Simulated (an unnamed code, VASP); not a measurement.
## Cross-check of Ti3Zn2O8 (P4_332) between VASP and the unnamed code

Wanted: the spread between two codes on one cell, functional and k mesh. Of the first pair: The structure shown is the start of the unnamed-code relaxation below; VASP solves that cell, so the two are compared at the walk's first step.

Calculated with the unnamed code; plane waves, with VASP 6.6.1 beside it; PBEsol.

## (1) The structure

The cell holds 52 atoms: 12 Ti, 8 Zn and 32 O. Its edges and angles: a = 8.388 Å, b = 8.388 Å, c = 8.388 Å, α = 90.0°, β = 90.0°, γ = 90.0°.

## (2) the unnamed code: relaxation, PBEsol

The unnamed code runs on its default PAW (the set named soft_2) files.

The two programs are compared at the cell with which this relaxation starts, whose forces are those of its first step.

input.yaml reads:

```yaml
crystal:
  lattice:
    - [8.3875739, 0.0, 0.0]
    - [0.0, 8.3875739, 0.0]
    - [0.0, 0.0, 8.3875739]
  atoms:
    - { symbol: Ti, position: [0.625, 0.13604442, 0.11395558] }
    - { symbol: Ti, position: [0.61395558, 0.875, 0.86395558] }
    - { symbol: Ti, position: [0.63604442, 0.38604442, 0.375] }
    - { symbol: Ti, position: [0.36395558, 0.88604442, 0.125] }
    - { symbol: Ti, position: [0.88604442, 0.125, 0.36395558] }
    - { symbol: Ti, position: [0.11395558, 0.625, 0.13604442] }
    - { symbol: Ti, position: [0.38604442, 0.375, 0.63604442] }
    - { symbol: Ti, position: [0.86395558, 0.61395558, 0.875] }
    - { symbol: Ti, position: [0.13604442, 0.11395558, 0.625] }
    - { symbol: Ti, position: [0.375, 0.63604442, 0.38604442] }
    - { symbol: Ti, position: [0.875, 0.86395558, 0.61395558] }
    - { symbol: Ti, position: [0.125, 0.36395558, 0.88604442] }
    - { symbol: Zn, position: [0.25521417, 0.25521417, 0.25521417] }
    - { symbol: Zn, position: [0.00521417, 0.49478583, 0.50521417] }
    - { symbol: Zn, position: [0.49478583, 0.50521417, 0.00521417] }
    - { symbol: Zn, position: [0.50521417, 0.00521417, 0.49478583] }
    - { symbol: Zn, position: [0.75521417, 0.24478583, 0.74478583] }
    - { symbol: Zn, position: [0.24478583, 0.74478583, 0.75521417] }
    - { symbol: Zn, position: [0.74478583, 0.75521417, 0.24478583] }
    - { symbol: Zn, position: [0.99478583, 0.99478583, 0.99478583] }
    - { symbol: O, position: [0.11012423, 0.14346439, 0.8586268] }
    - { symbol: O, position: [0.61012423, 0.35653561, 0.1413732] }
    - { symbol: O, position: [0.14346439, 0.8586268, 0.11012423] }
    - { symbol: O, position: [0.85653561, 0.3586268, 0.38987577] }
    - { symbol: O, position: [0.8586268, 0.11012423, 0.14346439] }
    - { symbol: O, position: [0.6413732, 0.88987577, 0.64346439] }
    - { symbol: O, position: [0.36012423, 0.6086268, 0.60653561] }
    - { symbol: O, position: [0.86012423, 0.8913732, 0.39346439] }
    - { symbol: O, position: [0.63987577, 0.1086268, 0.89346439] }
    - { symbol: O, position: [0.8913732, 0.39346439, 0.86012423] }
    - { symbol: O, position: [0.89346439, 0.63987577, 0.1086268] }
    - { symbol: O, position: [0.39346439, 0.86012423, 0.8913732] }
    - { symbol: O, position: [0.6086268, 0.60653561, 0.36012423] }
    - { symbol: O, position: [0.60653561, 0.36012423, 0.6086268] }
    - { symbol: O, position: [0.1086268, 0.89346439, 0.63987577] }
    - { symbol: O, position: [0.3913732, 0.10653561, 0.13987577] }
    - { symbol: O, position: [0.10653561, 0.13987577, 0.3913732] }
    - { symbol: O, position: [0.1413732, 0.61012423, 0.35653561] }
    - { symbol: O, position: [0.3586268, 0.38987577, 0.85653561] }
    - { symbol: O, position: [0.64346439, 0.6413732, 0.88987577] }
    - { symbol: O, position: [0.39088306, 0.39088306, 0.39088306] }
    - { symbol: O, position: [0.14088306, 0.35911694, 0.64088306] }
    - { symbol: O, position: [0.64088306, 0.14088306, 0.35911694] }
    - { symbol: O, position: [0.35911694, 0.64088306, 0.14088306] }
    - { symbol: O, position: [0.10911694, 0.60911694, 0.89088306] }
    - { symbol: O, position: [0.89088306, 0.10911694, 0.60911694] }
    - { symbol: O, position: [0.60911694, 0.89088306, 0.10911694] }
    - { symbol: O, position: [0.85911694, 0.85911694, 0.85911694] }
    - { symbol: O, position: [0.13987577, 0.3913732, 0.10653561] }
    - { symbol: O, position: [0.88987577, 0.64346439, 0.6413732] }
    - { symbol: O, position: [0.38987577, 0.85653561, 0.3586268] }
    - { symbol: O, position: [0.35653561, 0.1413732, 0.61012423] }
basis:
  ecutwfc: 420
  xc_grid: 2
hamiltonian:
  xc: pbesol
kpoints:
  mp_grid: { grid: [3, 3, 3] }
scf:
  occupations: { method: fermi_dirac, width: 0.01 }
  max_iter: 150
output:
  forces: true
  stress: true
relax:
  f_tol: 0.01
  max_steps: 60
  cell: {}
checkpoint:
  write: "../pbesol.run"
  compress: false
  write_wavefunctions: false
  write_every: 100000
```

Run with:

```sh
$ dft run input.yaml --threads 4 --pin off --max-ram 6594MiB --backend cpu --events-out ev --progress --plain --runs-dir out
```

Numbers of over 12 decimals in the logs are rounded to 6 here.

Log:

```text
Engine: dft, aarch64-unknown-linux-gnu
Pseudopotentials: kind: paw
Pseudopotential: Ti, paw, valence charge 12, recommended cutoff 420 eV (normal), Ti.paw
Pseudopotential: Zn, paw, valence charge 12, recommended cutoff 420 eV (normal), Zn.paw
Pseudopotential: O, paw, valence charge 6, recommended cutoff 420 eV (normal), O.paw
Functional definition: PBEsol
  exchange = pbesol_x
  correlation = pbesol_c
Crystal: 52 atoms, lattice volume = 590.078 Å³
Basis set: ecut = 420 eV, 11513 PW (Γ), exchange–correlation on 120×120×120 points (8 copies of the dense FFT grid, shifted against one another)
Bands: 268, of which v1, the nominal top of the filled ones, is band 216 counted from 1 (215 counted from 0)
Symmetry: 24 space group operations
Space group: P4332 (ITA 212), of the structure as read, at distance tolerance 8.4e-5 Å
k-points: 4 of 27
Non-local potential: Ti, projectors of the file, l = 0: 3, l = 1: 2, l = 2: 3, l = 3: 1
Non-local potential: Zn, projectors of the file, l = 0: 2, l = 1: 2, l = 2: 3, l = 3: 1
Non-local potential: O, projectors of the file, l = 0: 2, l = 1: 2, l = 2: 1
PAW form: soft (Blöchl's): semilocal exchange-correlation on the pseudo side does not see the compensation charge
PAW frozen core: Ti, regenerated for the run's functional, and the local potential with it (the file was generated under x = pbe(κ = 0.804, μ = 0.219515), c = pbe(β = 0.066725))
PAW frozen core: Zn, regenerated for the run's functional, and the local potential with it (the file was generated under x = pbe(κ = 0.804, μ = 0.219515), c = pbe(β = 0.066725))
PAW frozen core: O, regenerated for the run's functional, and the local potential with it (the file was generated under x = pbe(κ = 0.804, μ = 0.219515), c = pbe(β = 0.066725))
PAW one-centre angular grid: Ti, 590 points (default); XC on 64 Gauss nodes
PAW one-centre angular grid: Zn, 590 points (default); XC on 64 Gauss nodes
PAW one-centre angular grid: O, 110 points (default); XC on 64 Gauss nodes
Initial density: superposition of atomic densities (neutral atoms: chi_scale 0, normalization atom), corrected by the library's trained network
Initial wavefunctions: pseudopotential atomic-orbital guess
Functional: x = pbesol(κ = 0.804, μ = 0.123457), c = pbesol(β = 0.046)
SCF iter   1: F=—  HF=-73936.195498 eV  |F-HF|=—  |Δ(HF+E_count)|=         —  Δρ=1.77e-2  dr2=1.49e0  ethr=1.77e-3  ⟨swp⟩=6.0  Hψ=4040  notcnv=0  defer=93
preconditioner: auto → Resta (q_TF=auto, 2.590 Å⁻¹)  ε∞=9.2  [insulator: Δε(μ)=2.446 eV  Ē_g=9.798 eV  σ=0.010 eV  W_gap=1.00  n_scr=170 (ndim 8)  ℏωp=28.0 eV  f_vac=0.069  D(μ)=0.00/eV (n_scr^D=0)  ε∞_Penn≈9.2]
SCF iter   2: F=—  HF=-73935.914247 eV  |F-HF|=—  |Δ(HF+E_count)|=   2.81e-1  Δρ=7.08e-3  dr2=3.03e-1  ethr=3.45e-4  ⟨swp⟩=2.2  Hψ=1806  notcnv=0  defer=185
SCF iter   3: F=—  HF=-73935.862304 eV  |F-HF|=—  |Δ(HF+E_count)|=   5.19e-2  Δρ=2.41e-3  dr2=2.71e-2  ethr=7.01e-5  ⟨swp⟩=3.2  Hψ=1450  notcnv=0  defer=185
SCF iter   4: F=—  HF=-73935.858041 eV  |F-HF|=—  |Δ(HF+E_count)|=   4.26e-3  Δρ=7.51e-4  dr2=2.84e-3  ethr=6.27e-6  ⟨swp⟩=2.0  Hψ=1539  notcnv=0  defer=185
SCF iter   5: F=—  HF=-73935.858333 eV  |F-HF|=—  |Δ(HF+E_count)|=   2.92e-4  Δρ=4.09e-4  dr2=8.71e-4  ethr=6.56e-7  ⟨swp⟩=2.0  Hψ=1559  notcnv=0  defer=185
SCF iter   6: F=—  HF=-73935.858299 eV  |F-HF|=—  |Δ(HF+E_count)|=   3.42e-5  Δρ=1.15e-4  dr2=5.89e-5  ethr=2.02e-7  ⟨swp⟩=2.0  Hψ=1540  notcnv=0  defer=185
SCF iter   7: F=—  HF=-73935.859101 eV  |F-HF|=—  |Δ(HF+E_count)|=   8.03e-4  Δρ=6.24e-5  dr2=1.73e-5  ethr=1.36e-8  ⟨swp⟩=2.0  Hψ=1744  notcnv=0  defer=185
SCF iter   8: F=—  HF=-73935.859095 eV  |F-HF|=—  |Δ(HF+E_count)|=   6.48e-6  Δρ=1.89e-5  dr2=2.33e-6  ethr=4.00e-9  ⟨swp⟩=2.0  Hψ=1431  notcnv=0  defer=185
SCF iter   9: F=—  HF=-73935.859096 eV  |F-HF|=—  |Δ(HF+E_count)|=   1.01e-6  Δρ=7.76e-6  dr2=8.08e-7  ethr=5.38e-10  ⟨swp⟩=2.0  Hψ=1426  notcnv=0  defer=185
SCF iter  10: F=-73935.859096 eV  HF=-73935.859096 eV  |F-HF|=5.29e-8  |Δ(HF+E_count)|=   5.88e-7  Δρ=2.34e-6  dr2=9.22e-8  ethr=2.31e-11  ⟨swp⟩=3.0  Hψ=3530  notcnv=0
SCF 1 converged in 10 iterations: F = -73935.859096 eV  dr2 = 9.22e-8
  greatest PAW one-centre occupation: 0.999 electrons in one spin orbital (limit 2), on the Ti atom at site 11 (counted from 0), in its partial waves of l = 0
relax step   1: F+E_penalty+E_count = -73935.85909634 eV  Δ(F+E_penalty+E_count) = +0.000e0 eV  max|allowed force component| = 1.155e-1 eV/Å  Δτ_max = 0.0000 Å  P = -2.162 GPa  Ω = 590.078 Å³  (10 SCF iters, dr2 threshold 1.00e-7 eV, accepted)
Crystal: 52 atoms, lattice volume = 585.936 Å³
Basis set: ecut = 420 eV, 11459 PW (Γ), exchange–correlation on 120×120×120 points (8 copies of the dense FFT grid, shifted against one another)
Initial density: handed on by an earlier stage of this run
[...]
SCF converged after 6 iterations
Free energy (F): -73935.913959 eV
Harris-Foulkes:  -73935.913959 eV  (|F-HF|=1.31e-10)
Internal energy: -73935.913959 eV  (E = F + TS)
E sigma→0 (E₀):  -73935.913959 eV
Fermi energy:    8.612789 eV
--- Per-component energies (eV) ---
  E_band       = -2344.039080
  E_kinetic    = 9917.766339
  E_local      = -37395.423164  (includes V_loc(G=0)·N_el)
  E_nonlocal   = 6557.217509
  E_hartree    = 14908.820360
  E_xc         = -4582.353610
  E_vxc        = -4878.044140  (∫ρ·V_xc dr)
  E_paw        = -31475.167685  (= ΣΔE_a)
  E_vpaw       = -6363.273197  (= ΣTr[D̂ρ^β])
  E_aug_tail   = 0.076963  (compensation charges beyond the density's cutoff)
  E_ewald      = -31876.031335
  E_core_change = 9.180664  (= ΣΔE_core)
  E_smearing   = -0.000000  (= −TS)
  E_closure    = 0.000000  (closes the sum)
  Σ components = -73935.913959   (vs F -73935.913959, Δ=0.00e0)
--- Forces (eV/Å), atoms counted from 1 ---
  atom   1  Ti    -0.00000000    -0.00109085     0.00109085
  atom   2  Ti     0.00109085     0.00000000     0.00109085
  atom   3  Ti    -0.00109085    -0.00109085    -0.00000000
  atom   4  Ti     0.00109085    -0.00109085     0.00000000
  atom   5  Ti    -0.00109085     0.00000000     0.00109085
  atom   6  Ti     0.00109085    -0.00000000    -0.00109085
  atom   7  Ti    -0.00109085    -0.00000000    -0.00109085
  atom   8  Ti     0.00109085     0.00109085    -0.00000000
  atom   9  Ti    -0.00109085     0.00109085     0.00000000
  atom  10  Ti     0.00000000    -0.00109085    -0.00109085
  atom  11  Ti     0.00000000     0.00109085     0.00109085
  atom  12  Ti    -0.00000000     0.00109085    -0.00109085
  atom  13  Zn     0.00141803     0.00141803     0.00141803
  atom  14  Zn     0.00141803    -0.00141803     0.00141803
  atom  15  Zn    -0.00141803     0.00141803     0.00141803
  atom  16  Zn     0.00141803     0.00141803    -0.00141803
  atom  17  Zn     0.00141803    -0.00141803    -0.00141803
  atom  18  Zn    -0.00141803    -0.00141803     0.00141803
  atom  19  Zn    -0.00141803     0.00141803    -0.00141803
  atom  20  Zn    -0.00141803    -0.00141803    -0.00141803
  atom  21  O      0.00111647     0.00288059     0.00125432
  atom  22  O      0.00111647    -0.00288059    -0.00125432
  atom  23  O      0.00288059     0.00125432     0.00111647
  atom  24  O     -0.00288059     0.00125432    -0.00111647
[...]
atom  45  O      0.00039110     0.00039110    -0.00039110
  atom  46  O     -0.00039110     0.00039110     0.00039110
  atom  47  O      0.00039110    -0.00039110     0.00039110
  atom  48  O      0.00039110     0.00039110     0.00039110
  atom  49  O     -0.00111647    -0.00125432    -0.00288059
  atom  50  O     -0.00111647     0.00288059    -0.00125432
  atom  51  O     -0.00111647    -0.00288059     0.00125432
  atom  52  O     -0.00288059    -0.00125432     0.00111647
  max |Σ_I F_I| component: 6.94e-18 eV/Å
--- Stress (GPa, compression-positive) ---
       -0.038690      -0.000000       0.000000
       -0.000000      -0.038690       0.000000
        0.000000       0.000000      -0.038690
  P = ⅓ Tr σ = -0.0387 GPa (-0.387 kbar)
--- Relaxed structure (6 steps of the walk, 6 accepted, 2 SCFs on fresh bases) ---
  F+E_penalty+E_count = -73935.91395920 eV   max|allowed force component| = 2.881e-3 eV/Å   (the final SCF, on the basis selected at the relaxed cell)
  cell:  # Å, volume = 583.7558 Å³
    - [8.357513, 0, 0]
    - [0, 8.357513, 0]
    - [0, 0, 8.357513]
  atoms:
    - { symbol: Ti, position: [0.625000, 0.136599, 0.113401] }
    - { symbol: Ti, position: [0.613401, 0.875000, 0.863401] }
    - { symbol: Ti, position: [0.636599, 0.386599, 0.375] }
    - { symbol: Ti, position: [0.363401, 0.886599, 0.125] }
    - { symbol: Ti, position: [0.886599, 0.125, 0.363401] }
    - { symbol: Ti, position: [0.113401, 0.625000, 0.136599] }
    - { symbol: Ti, position: [0.386599, 0.375, 0.636599] }
    - { symbol: Ti, position: [0.863401, 0.613401, 0.875000] }
    - { symbol: Ti, position: [0.136599, 0.113401, 0.625000] }
    - { symbol: Ti, position: [0.375, 0.636599, 0.386599] }
    - { symbol: Ti, position: [0.875000, 0.863401, 0.613401] }
    - { symbol: Ti, position: [0.125, 0.363401, 0.886599] }
    - { symbol: Zn, position: [0.256300, 0.256300, 0.256300] }
    - { symbol: Zn, position: [0.0062999, 0.493700, 0.506300] }
    - { symbol: Zn, position: [0.493700, 0.506300, 0.0062999] }
    - { symbol: Zn, position: [0.506300, 0.0062999, 0.493700] }
    - { symbol: Zn, position: [0.756300, 0.243700, 0.743700] }
    - { symbol: Zn, position: [0.243700, 0.743700, 0.756300] }
    - { symbol: Zn, position: [0.743700, 0.756300, 0.243700] }
    - { symbol: Zn, position: [0.993700, 0.993700, 0.993700] }
    - { symbol: O, position: [0.109970, 0.143145, 0.858692] }
    - { symbol: O, position: [0.609970, 0.356855, 0.141308] }
    - { symbol: O, position: [0.143145, 0.858692, 0.109970] }
    - { symbol: O, position: [0.856855, 0.358692, 0.390030] }
    - { symbol: O, position: [0.858692, 0.109970, 0.143145] }
    - { symbol: O, position: [0.641308, 0.890030, 0.643145] }
    - { symbol: O, position: [0.359970, 0.608692, 0.606855] }
    - { symbol: O, position: [0.859970, 0.891308, 0.393145] }
    - { symbol: O, position: [0.640030, 0.108692, 0.893145] }
    - { symbol: O, position: [0.891308, 0.393145, 0.859970] }
    - { symbol: O, position: [0.893145, 0.640030, 0.108692] }
    - { symbol: O, position: [0.393145, 0.859970, 0.891308] }
    - { symbol: O, position: [0.608692, 0.606855, 0.359970] }
    - { symbol: O, position: [0.606855, 0.359970, 0.608692] }
    - { symbol: O, position: [0.108692, 0.893145, 0.640030] }
    - { symbol: O, position: [0.391308, 0.106855, 0.140030] }
    - { symbol: O, position: [0.106855, 0.140030, 0.391308] }
    - { symbol: O, position: [0.141308, 0.609970, 0.356855] }
    - { symbol: O, position: [0.358692, 0.390030, 0.856855] }
    - { symbol: O, position: [0.643145, 0.641308, 0.890030] }
    - { symbol: O, position: [0.391410, 0.391410, 0.391410] }
    - { symbol: O, position: [0.141410, 0.358590, 0.641410] }
    - { symbol: O, position: [0.641410, 0.141410, 0.358590] }
    - { symbol: O, position: [0.358590, 0.641410, 0.141410] }
    - { symbol: O, position: [0.108590, 0.608590, 0.891410] }
    - { symbol: O, position: [0.891410, 0.108590, 0.608590] }
    - { symbol: O, position: [0.608590, 0.891410, 0.108590] }
    - { symbol: O, position: [0.858590, 0.858590, 0.858590] }
    - { symbol: O, position: [0.140030, 0.391308, 0.106855] }
    - { symbol: O, position: [0.890030, 0.643145, 0.641308] }
    - { symbol: O, position: [0.390030, 0.856855, 0.358692] }
    - { symbol: O, position: [0.356855, 0.141308, 0.609970] }
```

Wall time 3.4 min (4 threads of Arm Neoverse V2, shared host); peak memory 3 GiB.

Reading the cycles: dr2 is the Hartree energy of the density residual (eV), the measure of convergence; HF is the Harris–Foulkes estimate of the energy, which meets the free energy F at convergence.

(Continued in part 2 of 2.)

[Lines on the potential files, build, host, timing and source positions are cut from VASP's logs without a mark.]

[Logs are printed without paths, hosts, clocks, repeated set-up lines and the standing remarks that a program may print on its own settings, such as how far it seeks lower states.]

[Hosts, paths, dates, database ids (printed as entryN), source tags and the programs' standing remarks are cut or masked in the printed files.]

[VASP runs that did not converge can be left out without a line of their own.]
